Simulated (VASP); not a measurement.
# TiRh (P4/mmm) in VASP: further runs, part 3 of 3

VASP 6.6.1. The steps go on from the part before.

## Step 5: Single point, r2SCAN

This run uses another cell than the first one, of 14.72 Å³/atom.

Input file POSCAR:

```
TiRh
1.0
    2.9891625318      0.0000000000      0.0000000000
    0.0000000000      2.9891625318      0.0000000000
    0.0000000000      0.0000000000      3.2940803523
Ti Rh
1 1
Direct
    0.5000000000      0.5000000000      0.5000000000
    0.0000000000      0.0000000000      0.0000000000
```

Input file INCAR.step1:

```
SYSTEM = TiRh
PREC = Accurate
ENCUT = 550
ISMEAR = -1
SIGMA = 0.05
LREAL = .False.
LASPH = .True.
NELM = 120
NBANDS = 20
GGA = PE
ALGO = Normal
EDIFF = 1E-5
LWAVE = .True.
LCHARG = .False.
GGA_COMPAT = .False.
```

Input file INCAR.step2:

```
SYSTEM = TiRh
PREC = Accurate
ENCUT = 550
EDIFF = 1E-6
ISMEAR = -1
SIGMA = 0.05
LREAL = .False.
LASPH = .True.
NELM = 120
ALGO = Normal
ISIF = 2
LWAVE = .False.
LCHARG = .False.
METAGGA = R2SCAN
LMIXTAU = .True.
NBANDS = 20
ISTART = 1
GGA_COMPAT = .False.
```

Input file KPOINTS:

```
regular mesh
0
Gamma
  7 7 6
  0 0 0
```

Potentials or basis: VASP PAW PBE potentials, release 64 (Ti_sv, Rh_pv).

The run is started by

```sh
$ cat potpaw_PBE.64/Ti_sv/POTCAR potpaw_PBE.64/Rh_pv/POTCAR > POTCAR
$ cp INCAR.step1 INCAR
$ mpirun -np 1 vasp_std > vasp.out
$ cp INCAR.step2 INCAR
$ mpirun -np 1 vasp_std > vasp.out
```

OUTCAR:

```text
SYSTEM = TiRh
   PREC = Accurate
   ENCUT = 550
   EDIFF = 1E-6
   ISMEAR = -1
   LREAL = .False.
   LASPH = .True.
   NELM = 120
   ISIF = 2
   METAGGA = R2SCAN
   ISTART = 1

 ion  position               nearest neighbor table
   1  0.500  0.500  0.500-   2 2.68   2 2.68   2 2.68   2 2.68   2 2.68   2 2.68   2 2.68   2 2.68

   2  0.000  0.000  0.000-   1 2.68   1 2.68   1 2.68   1 2.68   1 2.68   1 2.68   1 2.68   1 2.68

  LATTYP: Found a simple tetragonal cell.
 ALAT       =     2.9891625318
 C/A-ratio  =     1.1020077755

  Lattice vectors:

 A1 = (   2.9891625318,   0.0000000000,   0.0000000000)
 A2 = (   0.0000000000,   2.9891625318,   0.0000000000)
 A3 = (   0.0000000000,   0.0000000000,   3.2940803523)

Analysis of symmetry for initial positions (statically):
=====================================================================
 Subroutine PRICEL returns:
 Original cell was already a primitive cell.

 Routine SETGRP: Setting up the symmetry group for a
 simple tetragonal supercell.

 Subroutine GETGRP returns: Found 16 space group operations
 (whereof 16 operations were pure point group operations)
 out of a pool of 16 trial point group operations.

The static configuration has the point symmetry D_4h.

Analysis of symmetry for dynamics (positions and initial velocities):
=====================================================================
 Subroutine PRICEL returns:
 Original cell was already a primitive cell.

 Routine SETGRP: Setting up the symmetry group for a
 simple tetragonal supercell.

 Subroutine GETGRP returns: Found 16 space group operations
 (whereof 16 operations were pure point group operations)
 out of a pool of 16 trial point group operations.

The dynamic configuration has the point symmetry D_4h.

 Subroutine INISYM returns: Found 16 space group operations
 (whereof 16 operations are pure point group operations),
 and found     1 'primitive' translations

----------------------------------------------------------------------------------------

                                     Primitive cell

  volume of cell :      29.4329

  direct lattice vectors                    reciprocal lattice vectors
     2.989162532  0.000000000  0.000000000     0.334541862  0.000000000  0.000000000
     0.000000000  2.989162532  0.000000000     0.000000000  0.334541862  0.000000000
     0.000000000  0.000000000  3.294080352     0.000000000  0.000000000  0.303574866

  length of vectors
     2.989162532  2.989162532  3.294080352     0.334541862  0.334541862  0.303574866

  position of ions in fractional coordinates (direct lattice)
     0.500000000  0.500000000  0.500000000
     0.000000000  0.000000000  0.000000000

  ion indices of the primitive-cell ions
   primitive index   ion index
                 1           1
                 2           2

----------------------------------------------------------------------------------------

 KPOINTS: regular mesh

Automatic generation of k-mesh.
 Grid dimensions read from file:
 generate k-points for:    7    7    6

 Generating k-lattice:

  Cartesian coordinates                     Fractional coordinates (reciprocal lattice)
     0.047791695  0.000000000  0.000000000     0.142857143  0.000000000  0.000000000
     0.000000000  0.047791695  0.000000000     0.000000000  0.142857143  0.000000000
     0.000000000  0.000000000  0.050595811     0.000000000  0.000000000  0.166666667

  Length of vectors
     0.047791695  0.047791695  0.050595811

  Shift w.r.t. Gamma in fractional coordinates (k-lattice)
     0.000000000  0.000000000  0.000000000

 Subroutine IBZKPT returns following result:
 ===========================================

 Found     40 irreducible k-points:

 Following reciprocal coordinates:
            Coordinates               Weight
  0.000000  0.000000  0.000000      1.000000
  0.142857  0.000000  0.000000      4.000000
  0.285714  0.000000  0.000000      4.000000
  0.428571  0.000000  0.000000      4.000000
  0.142857  0.142857  0.000000      4.000000
  0.285714  0.142857  0.000000      8.000000
[... 16 lines left out ...]
  0.285714  0.000000  0.333333      8.000000
  0.428571  0.000000  0.333333      8.000000
 [... further k-points ...]
   k-points           NKPTS =     40   k-points in BZ     NKDIM =     40   number of bands    NBANDS=     20
   number of dos      NEDOS =    301   number of ions     NIONS =      2
   total plane-waves  NPLWV =  16128
   dimension x,y,z NGX =    24 NGY =   24 NGZ =   28
   dimension x,y,z NGXF=    48 NGYF=   48 NGZF=   56
   ions per type =               1   1
   NGX,Y,Z   is equivalent  to a cutoff of  13.35, 13.35, 14.13 a.u.
   NGXF,Y,Z  is equivalent  to a cutoff of  26.70, 26.70, 28.26 a.u.
 SYSTEM =  TiRh
   PREC   = accura    normal or accurate (medium, high low for compatibility)
   ISTART =      1    job   : 0-new  1-cont  2-samecut
   ICHARG =      0    charge: 1-file 2-atom 10-const
   ISPIN  =      1    spin polarized calculation?
   LNONCOLLINEAR =      F non collinear calculations
   LSORBIT =      F    spin-orbit coupling
   LASPH  =      T    aspherical Exc in radial PAW
   ENCUT  =  550.0 eV  40.42 Ry    6.36 a.u.   5.72  5.72  6.30*2*pi/ulx,y,z
   NELM   =    120;   NELMIN=  2; NELMDL=  0     # of ELM steps
   EDIFF  = 0.1E-05   stopping-criterion for ELM
   LREAL  =      F    real-space projection
   EDIFFG = 0.1E-04   stopping-criterion for IOM
   NSW    =      0    number of steps for IOM
   IBRION =     -1    ionic relax: 0-MD 1-quasi-New 2-CG
   NFREE  =      0    steps in history (QN), initial steepest desc. (CG)
   ISIF   =      2    stress and relaxation
   ISYM   =      2    0-nonsym 1-usesym 2-fastsym
   POTIM  = 0.5000    time-step for ionic-motion
   TEBEG  =    0.0;   TEEND  =   0.0 temperature during run
   PSTRESS=    0.0 pullay stress
   NELECT =      27.0000    total number of electrons
   NUPDOWN=      -1.0000    fix difference up-down
   EMIN   =  10.00;   EMAX   =-10.00  energy-range for DOS
   EFERMI =   0.00;   METHOD = LEGACY
   ISMEAR =    -1;   SIGMA  =   0.05  broadening in eV -4-tet -1-fermi 0-gaus
   EFERMI_NEDOS =   21; number of points for ismear=-14 and -15
   IALGO  =     38    algorithm
   IMIX   =      4    mixing-type and parameters
     AMIX     =   0.40;   BMIX     =  1.00
     AMIX_MAG =   1.60;   BMIX_MAG =  1.00
  volume/ion in A,a.u.               =      14.72        99.31
  Fermi-wavevector in a.u.,A,eV,Ry     =   1.590688  3.005964 34.426662  2.530288
  Thomas-Fermi vector in A             =   2.689344
   LORBIT       =      0    0 simple, 1 ext, 2 COOP (PROOUT), +10 PAW based schemes
   METAGGA = R2SCAN    functional components
   LHFCALC =     F    Hartree Fock is set to
   AEXX    =    0.0000 exact exchange contribution
   IVDW    =     0    specifies the selected vdW correction
   LEPSILON=     F    determine dielectric tensor
   LRPA    =     F    only Hartree local field effects (RPA)
 non-spin polarized calculation
  energy-cutoff  :      550.00
  volume of cell :       29.43
 maximum number of plane-waves:       873
 NGX is ok and might be reduce to    24
   NGX = 11   NGY = 11   NGZ = 13

 number of electron      26.9999990 magnetization

 Free energy of the ion-electron system (eV)
  ---------------------------------------------------
  ext. energy  EPLUGINS =         0.00000000
  ---------------------------------------------------
  free energy    TOTEN  =       -38.69624622 eV

  energy without entropy =      -38.67363831  energy(sigma->0) =      -38.68494227

 E-fermi :  11.0627     XC(G=0): -14.0520

 val. band max:       11.0395050139   @ k =   0.4286   0.2857   0.3333
 cond. band min:      11.0679852984   @ k =   0.1429   0.1429   0.3333
 fundamental gap:      0.0284802845
 Fermi energy:        11.0627364233

 k-point     1 :       0.0000    0.0000    0.0000
  band No.  band energies     occupation
      1     -48.9230      2.00000
      2     -37.3158      2.00000
      3     -37.2816      2.00000
      4     -37.2816      2.00000
      5     -24.0597      2.00000
      6     -23.9642      2.00000
[... 12 lines left out ...]
     19      18.1406      0.00000
     20      21.2237      0.00000
[... 507 lines left out ...]
 k-point    24 :       0.4286    0.0000    0.3333
  band No.  band energies     occupation
      1     -48.8879      2.00000
      2     -37.4202      2.00000
      3     -37.3413      2.00000
      4     -37.2641      2.00000
      5     -24.2264      2.00000
      6     -24.1163      2.00000
[... 12 lines left out ...]
     19      14.6221      0.00000
     20      20.1315      0.00000

 [... further k-points ...]

------------------------ aborting loop because EDIFF is reached ----------------------------------------

  FORCE on cell =-STRESS in cart. coord.  units (eV):
  Direction    XX          YY          ZZ          XY          YZ          ZX
  --------------------------------------------------------------------------------------
  -------------------------------------------------------------------------------------
  Total        0.1597627      0.1597627      0.1673169      0.0000000      0.0000000      0.0000000
  in kB        8.6966667      8.6966667      9.1078789      0.0000000      0.0000000      0.0000000
  external PRESSURE =       8.8337374 kB  Pullay stress =       0.0000000 kB

 VOLUME and BASIS-vectors are now :
 -----------------------------------------------------------------------------
  energy-cutoff  :      550.00
  volume of cell :       29.43
      direct lattice vectors                 reciprocal lattice vectors
     2.989162532  0.000000000  0.000000000     0.334541862  0.000000000  0.000000000
     0.000000000  2.989162532  0.000000000     0.000000000  0.334541862  0.000000000
     0.000000000  0.000000000  3.294080352     0.000000000  0.000000000  0.303574866

 POSITION                                       TOTAL-FORCE (eV/Angst)
 -----------------------------------------------------------------------------------
      1.49458      1.49458      1.64704         0.000000      0.000000      0.000000
      0.00000      0.00000      0.00000         0.000000      0.000000      0.000000
 -----------------------------------------------------------------------------------
    total drift:                                0.000000      0.000000     -0.000000

  FREE ENERGIE OF THE ION-ELECTRON SYSTEM (eV)
  ---------------------------------------------------
  free  energy   TOTEN  =       -38.6962462182 eV

  energy  without entropy=      -38.6736383128  energy(sigma->0) =      -38.68494227
```

Run time: 2.1 min. Hardware: 1 thread of Intel Xeon 8259CL, shared host; peak memory 0.17 GiB.

What came out:

```
Free energy            : -38.6962 eV
Pressure               : 0.9 GPa
Band gap on the k mesh : zero (an odd number of electrons rules out a gap without spin polarisation)
```

Caveat: the PAW data sets were made with another functional, which shifts forces and pressure a little.

## Step 6: The runs side by side

```tsv
cell	gap on the mesh (eV)	pressure (GPa)
a = 2.867, b = 2.867, c = 3.192 Å, 2 atoms	none	31.4
a = 2.898, b = 2.898, c = 3.227 Å, 2 atoms	none	21.2
a = 2.938, b = 2.938, c = 3.260 Å, 2 atoms	none	11.1
a = 2.989, b = 2.989, c = 3.294 Å, 2 atoms	none	0.9
```

Alike in all rows: task single point; level r2SCAN; potentials or basis VASP PAW PBE potentials, release 64 (Ti_sv, Rh_pv); no spin polarisation; k mesh 7 × 7 × 6; cutoff (eV) 550; smearing fermi-dirac 0.05 eV.

Caveats: the PAW data sets were made with another functional, which shifts forces and pressure a little; the cell stands under pressure (at least some runs).

Total energies depend on the potentials used, so only differences within one code and one set of settings carry meaning.
